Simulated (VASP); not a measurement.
# TePd (P6_3/mmc) in VASP: further runs, part 2 of 2

VASP 6.6.1. The steps go on from the part before.

### Step 4. Relaxation of cell and atoms, PBEsol, target pressure 15 GPa, at which the enthalpy is minimised

Contents of INCAR:

```
PREC = Accurate
ENCUT = 600
EDIFF = 1E-6
ISMEAR = -1
SIGMA = 0.1
LREAL = F
LASPH = T
NELM = 100
ALGO = Normal
ISIF = 3
LWAVE = F
LCHARG = F
GGA = PS
IBRION = 2
NSW = 100
EDIFFG = -0.002
PSTRESS = 150.0
```

Contents of KPOINTS:

```
regular mesh
0
Gamma
  12 12 8
```

Contents of POSCAR:

```
TePd
1.0
    4.1582679779      0.0000000000      0.0000000000
   -2.0791339890      3.6011657046      0.0000000000
    0.0000000000      0.0000000000      5.6163440830
Te Pd
2 2
Direct
    0.3333333333      0.6666666667      0.2500000000
    0.6666666667      0.3333333333      0.7500000000
    0.0000000000      0.0000000000      0.0000000000
    0.0000000000      0.0000000000      0.5000000000
```

Potentials or basis: VASP PAW PBE potentials, release 64 (Te, Pd).

Command:

```sh
> cat potpaw_PBE.64/Te/POTCAR potpaw_PBE.64/Pd/POTCAR > POTCAR
> mpirun -np 1 vasp_std > vasp.out
```

OUTCAR:

```text
PREC = Accurate
   ENCUT = 600
   EDIFF = 1E-6
   ISMEAR = -1
   LREAL = F
   LASPH = T
   NELM = 100
   ISIF = 3
   GGA = PS
   IBRION = 2
   NSW = 100
   EDIFFG = -0.002
   PSTRESS = 150.0

 ion  position               nearest neighbor table
   1  0.333  0.667  0.250-   3 2.78   4 2.78   3 2.78   4 2.78   3 2.78   4 2.78
   2  0.667  0.333  0.750-   3 2.78   4 2.78   3 2.78   4 2.78   3 2.78   4 2.78
   3  0.000  0.000  0.000-   1 2.78   2 2.78   2 2.78   1 2.78   2 2.78   1 2.78   4 2.81   4 2.81

   4  0.000  0.000  0.500-   1 2.78   2 2.78   2 2.78   1 2.78   2 2.78   1 2.78   3 2.81   3 2.81

  LATTYP: Found a hexagonal cell.
 ALAT       =     4.1582679779
 C/A-ratio  =     1.3506450553

  Lattice vectors:

 A1 = (   4.1582679779,   0.0000000000,   0.0000000000)
 A2 = (  -2.0791339890,   3.6011657046,   0.0000000000)
 A3 = (   0.0000000000,   0.0000000000,   5.6163440830)

Analysis of symmetry for initial positions (statically):
=====================================================================
 Subroutine PRICEL returns:
 Original cell was already a primitive cell.

 Routine SETGRP: Setting up the symmetry group for a
 hexagonal supercell.

 Subroutine GETGRP returns: Found 24 space group operations
 (whereof 12 operations were pure point group operations)
 out of a pool of 24 trial point group operations.

The static configuration has the point symmetry D_3d.
 The point group associated with its full space group is D_6h.

Analysis of symmetry for dynamics (positions and initial velocities):
=====================================================================
 Subroutine PRICEL returns:
 Original cell was already a primitive cell.

 Routine SETGRP: Setting up the symmetry group for a
 hexagonal supercell.

 Subroutine GETGRP returns: Found 24 space group operations
 (whereof 12 operations were pure point group operations)
 out of a pool of 24 trial point group operations.

The dynamic configuration has the point symmetry D_3d.
 The point group associated with its full space group is D_6h.

[... 112 lines left out ...]
   PSTRESS=  150.0 pullay stress
   NELECT =      32.0000    total number of electrons
   NUPDOWN=      -1.0000    fix difference up-down
   EMIN   =  10.00;   EMAX   =-10.00  energy-range for DOS
   EFERMI =   0.00;   METHOD = LEGACY
   ISMEAR =    -1;   SIGMA  =   0.10  broadening in eV -4-tet -1-fermi 0-gaus
   EFERMI_NEDOS =   21; number of points for ismear=-14 and -15
   IALGO  =     38    algorithm
   IMIX   =      4    mixing-type and parameters
     AMIX     =   0.40;   BMIX     =  1.00
     AMIX_MAG =   1.60;   BMIX_MAG =  1.00
  volume/ion in A,a.u.               =      21.03       141.89
  Fermi-wavevector in a.u.,A,eV,Ry     =   1.186283  2.241750 19.147043  1.407268
  Thomas-Fermi vector in A             =   2.322459
   LORBIT       =      0    0 simple, 1 ext, 2 COOP (PROOUT), +10 PAW based schemes
   GGA     = PS    functional components
   LHFCALC =     F    Hartree Fock is set to
   AEXX    =    0.0000 exact exchange contribution
   IVDW    =     0    specifies the selected vdW correction
   LEPSILON=     F    determine dielectric tensor
   LRPA    =     F    only Hartree local field effects (RPA)
 conjugate gradient relaxation of ions
 non-spin polarized calculation
  energy-cutoff  :      600.00
  volume of cell :       84.10
 maximum number of plane-waves:      2854
 NGX is ok and might be reduce to    36
   NGX = 17   NGY = 17   NGZ = 23

--------------------------------------- Ionic step        1  -------------------------------------------

 number of electron      32.0000005 magnetization

 Free energy of the ion-electron system (eV)
  ---------------------------------------------------
  ext. energy  EPLUGINS =         0.00000000
  ---------------------------------------------------
  free energy    TOTEN  =       -20.54512386 eV

  energy without entropy =      -20.47858640  energy(sigma->0) =      -20.51185513

 E-fermi :   9.1630     XC(G=0): -11.3156

 val. band max:        9.1607156950   @ k =   0.3333   0.3333   0.1250
 cond. band min:       9.1819130511   @ k =   0.0833   0.0833   0.5000
 fundamental gap:      0.0211973560
 Fermi energy:         9.1629934426

 k-point     1 :       0.0000    0.0000    0.0000
  band No.  band energies     occupation
      1      -4.3864      2.00000
      2      -1.9233      2.00000
      3       2.5960      2.00000
      4       3.6485      2.00000
      5       3.6485      2.00000
      6       4.5883      2.00000
[... 658 lines left out ...]
  energy  without entropy=      -20.1926136678  energy(sigma->0) =      -20.22295013

  enthalpy is  TOTEN    =       -13.0802975058 eV   P V=        7.1729890882

[... ionic steps 4 to 8 ...]

--------------------------------------- Ionic step        9  -------------------------------------------

 number of electron      32.0000001 magnetization

------------------------ aborting loop because EDIFF is reached ----------------------------------------
[... 75 lines left out ...]
--------------------------------------- Ionic step       11  -------------------------------------------

 number of electron      32.0000001 magnetization

 Free energy of the ion-electron system (eV)
  ---------------------------------------------------
  ext. energy  EPLUGINS =         0.00000000
  ---------------------------------------------------
  free energy    TOTEN  =       -20.20881062 eV

  energy without entropy =      -20.14839967  energy(sigma->0) =      -20.17860514

 E-fermi :  10.8724     XC(G=0): -11.8277

 val. band max:       10.8698482101   @ k =   0.1667   0.1667   0.2500
 cond. band min:      10.8803493063   @ k =   0.4167   0.1667   0.2500
 fundamental gap:      0.0105010963
 Fermi energy:        10.8724117751

 k-point     1 :       0.0000    0.0000    0.0000
  band No.  band energies     occupation
      1      -3.5709      2.00000
      2      -0.5553      2.00000
      3       3.4268      2.00000
      4       4.5292      2.00000
      5       4.5292      2.00000
      6       5.4781      2.00000
[... 578 lines left out ...]
  energy  without entropy=      -20.1483996699  energy(sigma->0) =      -20.17860514

  enthalpy is  TOTEN    =       -13.0823010686 eV   P V=        7.1265095480

 reached required accuracy - stopping structural energy minimisation
```

OSZICAR:

```text
N       E                     dE             d eps       ncg     rms          rms(c)
DAV:   1     0.192667424558E+03    0.19267E+03   -0.15393E+04  3800   0.159E+03
DAV:   2    -0.111766699554E+02   -0.20384E+03   -0.19359E+03  4204   0.295E+02
DAV:   3    -0.206784461798E+02   -0.95018E+01   -0.91096E+01  4544   0.606E+01
[... 83 lines left out ...]
DAV:   2    -0.202089441714E+02    0.33244E-05   -0.70970E-06  4128   0.268E-02    0.576E-03
DAV:   3    -0.202089435111E+02    0.66033E-06   -0.99447E-07  2160   0.950E-03
  10 F= -.13082301E+02 E0= -.13052096E+02  d E =-.268470E-04
       N       E                     dE             d eps       ncg     rms          rms(c)
DAV:   1    -0.202088107896E+02    0.13338E-03   -0.87076E-06  3896   0.213E-02    0.358E-03
DAV:   2    -0.202088106166E+02    0.17300E-06   -0.40070E-07  1924   0.636E-03
  11 F= -.13082301E+02 E0= -.13052096E+02  d E =-.264191E-04
```

Wall time 33 min (1 thread of Intel Xeon 8259CL, shared host); peak memory 0.38 GiB.

Results:

```
Free energy                                                : -20.2088 eV
Relaxed volume                                             : 19.03 Å³/atom
Relaxed cell                                               : a = 4.026 Å, b = 4.026 Å, c = 5.424 Å, α = 90.00°, β = 90.00°, γ = 120.00°
Space group after relaxing (to 0.1 Å)                      : P6_3/mmc (No. 194)
Energy change on relaxing (the run minimises the enthalpy) : +84.1 meV/atom
Ionic steps                                                : 11
Pressure after relaxing                                    : 15.0 GPa
Band gap on the k mesh                                     : zero (bands 16 and 17 overlap by 1.55 eV)
```

Step by step:
```tsv
step	energy change (eV)	largest force (eV/Å)	pressure (GPa)	volume (Å³)
1	0.0000	0.0000	-0.03	84.10
2	3.7612	0.0000	74.50	62.31
3	0.2918	0.0000	13.79	76.62
4	0.3250	0.0000	14.67	76.24
5	0.3391	0.0000	15.06	76.09
6	0.3328	0.0000	14.91	76.16
7	0.3326	0.0000	14.88	76.16
8	0.3354	0.0000	14.97	76.13
9	0.3356	0.0000	14.98	76.13
10	0.3362	0.0000	14.97	76.12
11	0.3363	0.0000	14.99	76.12
```

Final structure:
```
Te Pd
1.0
     4.02567    0.00000    0.00000
    -2.01283    3.48633    0.00000
     0.00000    0.00000    5.42363
Te Pd
2 2
Direct
  0.33333 0.66667 0.25000
  0.66667 0.33333 0.75000
  0.00000 0.00000 0.00000
  0.00000 0.00000 0.50000
```

Levels at points of the mesh, in eV from the Fermi level:
| k point | band 12 | band 13 | band 14 | band 15 | band 16 | band 17 | band 18 | band 19 | band 20 |
| --- | --- | --- | --- | --- | --- | --- | --- | --- | --- |
| (0.00, 0.00, 0.00) | -2.52 | -1.28 | -1.28 | -0.21 | 0.62 | 1.94 | 2.01 | 2.01 | 4.13 |
| (0.50, 0.00, 0.00) | -3.33 | -2.72 | -2.58 | -2.50 | -1.62 | 0.99 | 2.61 | 3.84 | 3.95 |
| (0.00, 0.00, 0.50) | -3.72 | -2.01 | -2.01 | 0.97 | 0.97 | 0.97 | 0.97 | 4.56 | 4.56 |
| (0.50, 0.00, 0.50) | -3.37 | -3.15 | -3.15 | -0.62 | -0.62 | 0.62 | 0.62 | 3.52 | 3.52 |

Caveat: the cell is relaxed towards a set pressure, so the run minimises the enthalpy, not the energy; the PAW data sets were made with another functional, which shifts forces and pressure a little; spin-orbit coupling is left out, which moves the levels of the heavy elements.

### Step 5. Relaxation of cell and atoms, PBEsol

This run uses another cell than the first one, of 21.17 Å³/atom.

Contents of INCAR:

```
PREC     = Accurate       # precision mode
ENCUT    = 600            # plane-wave cutoff, eV
EDIFF    = 1E-6           # SCF threshold, eV
ISMEAR   = -1             # smearing method
SIGMA    = 0.1            # smearing width, eV
LREAL    = F              # projectors in reciprocal space
LASPH    = T              # aspherical terms in the spheres
NELM     = 60             # most SCF steps
ALGO     = Normal         # electronic algorithm
ISIF     = 3              # what is computed and relaxed
LWAVE    = F              # write WAVECAR
LCHARG   = F              # write CHGCAR
GGA      = PS             # functional
IBRION   = 2              # ionic algorithm
NSW      = 100            # ionic steps
EDIFFG   = -0.002         # ionic threshold
```

Contents of KPOINTS:

```
Automatic mesh
0
Gamma
  12 12 8
```

Contents of POSCAR:

```
TePd
1.0
    4.1521000000      0.0000000000      0.0000000000
   -2.0760500000      3.5958240791      0.0000000000
    0.0000000000      0.0000000000      5.6719000000
Te Pd
2 2
Direct
    0.3333333333      0.6666666667      0.2500000000
    0.6666666667      0.3333333333      0.7500000000
    0.0000000000      0.0000000000      0.0000000000
    0.0000000000      0.0000000000      0.5000000000
```

Command:

```sh
> cat potpaw_PBE.64/Te/POTCAR potpaw_PBE.64/Pd/POTCAR > POTCAR
> mpirun -np 1 vasp_std > vasp.out
```

Run time: 33 min. Hardware: 1 thread of Intel Xeon 8259CL, shared host; peak memory 0.38 GiB.

The run converged. Its results:

```
Free energy                           : -20.5453 eV
Relaxed volume                        : 21.02 Å³/atom
Relaxed cell                          : a = 4.158 Å, b = 4.158 Å, c = 5.616 Å, α = 90.00°, β = 90.00°, γ = 120.00°
Space group after relaxing (to 0.1 Å) : P6_3/mmc (No. 194)
Energy gained by relaxing             : 0.9 meV/atom
Ionic steps                           : 14
Pressure after relaxing               : 0.0 GPa
Band gap on the k mesh                : zero (bands 16 and 17 overlap by 1.34 eV)
```

Step by step:
```tsv
step	energy change (eV)	largest force (eV/Å)	pressure (GPa)	volume (Å³)
1	0.0000	0.0000	-0.79	84.68
2	-0.0011	0.0000	0.95	83.41
3	-0.0024	0.0000	0.20	83.95
4	-0.0034	0.0000	0.09	84.02
5	-0.0035	0.0000	0.01	84.08
6	-0.0035	0.0000	0.02	84.06
7	-0.0035	0.0000	0.02	84.06
8	-0.0035	0.0000	0.06	84.04
9	-0.0035	0.0000	0.03	84.06
10	-0.0035	0.0000	-0.03	84.10
11	-0.0035	0.0000	-0.02	84.07
12	-0.0035	0.0000	0.01	84.07
13	-0.0035	0.0000	0.01	84.07
14	-0.0035	0.0000	0.00	84.07
```

Final structure:
```
Te Pd
1.0
     4.15776    0.00000    0.00000
    -2.07888    3.60072    0.00000
     0.00000    0.00000    5.61553
Te Pd
2 2
Direct
  0.33333 0.66667 0.25000
  0.66667 0.33333 0.75000
  0.00000 0.00000 0.00000
  0.00000 0.00000 0.50000
```

Levels at points of the mesh, in eV from the Fermi level:
| k point | band 13 | band 14 | band 15 | band 16 | band 17 | band 18 | band 19 | band 20 |
| --- | --- | --- | --- | --- | --- | --- | --- | --- |
| (0.00, 0.00, 0.00) | -1.12 | -1.12 | -0.18 | 0.54 | 1.79 | 1.79 | 2.23 | 3.33 |
| (0.50, 0.00, 0.00) | -2.30 | -2.18 | -2.12 | -1.58 | 0.90 | 2.29 | 3.86 | 3.96 |
| (0.00, 0.00, 0.50) | -1.85 | -1.85 | 0.87 | 0.87 | 0.87 | 0.87 | 4.46 | 4.46 |
| (0.50, 0.00, 0.50) | -2.65 | -2.65 | -0.45 | -0.45 | 0.46 | 0.46 | 3.42 | 3.42 |

Caveat: the PAW data sets were made with another functional, which shifts forces and pressure a little; spin-orbit coupling is left out, which moves the levels of the heavy elements.

### Step 6. The runs side by side

```tsv
cell	gap on the mesh (eV)	pressure (GPa)
relaxed to 2 GPa from a = 4.158, b = 4.158, c = 5.616 Å, angles 90.0, 90.0, 120.0°, 4 atoms	none	2.0
relaxed to 4 GPa from a = 4.158, b = 4.158, c = 5.616 Å, angles 90.0, 90.0, 120.0°, 4 atoms	none	4.0
relaxed to 15 GPa from a = 4.158, b = 4.158, c = 5.616 Å, angles 90.0, 90.0, 120.0°, 4 atoms	none	15.0
relaxed from a = 4.152, b = 4.152, c = 5.672 Å, angles 90.0, 90.0, 120.0°, 4 atoms	none	0.0
```

Alike in all rows: task relaxation of cell and atoms; level PBEsol; potentials or basis VASP PAW PBE potentials, release 64 (Te, Pd); no spin polarisation; k mesh 12 × 12 × 8; cutoff (eV) 600; smearing fermi-dirac 0.1 eV.

Caveats: the PAW data sets were made with another functional, which shifts forces and pressure a little; spin-orbit coupling is left out, which moves the levels of the heavy elements; the cell is relaxed towards a set pressure, so the run minimises the enthalpy, not the energy (at least some runs).

Absolute energies hang on the potentials; compare differences alone.
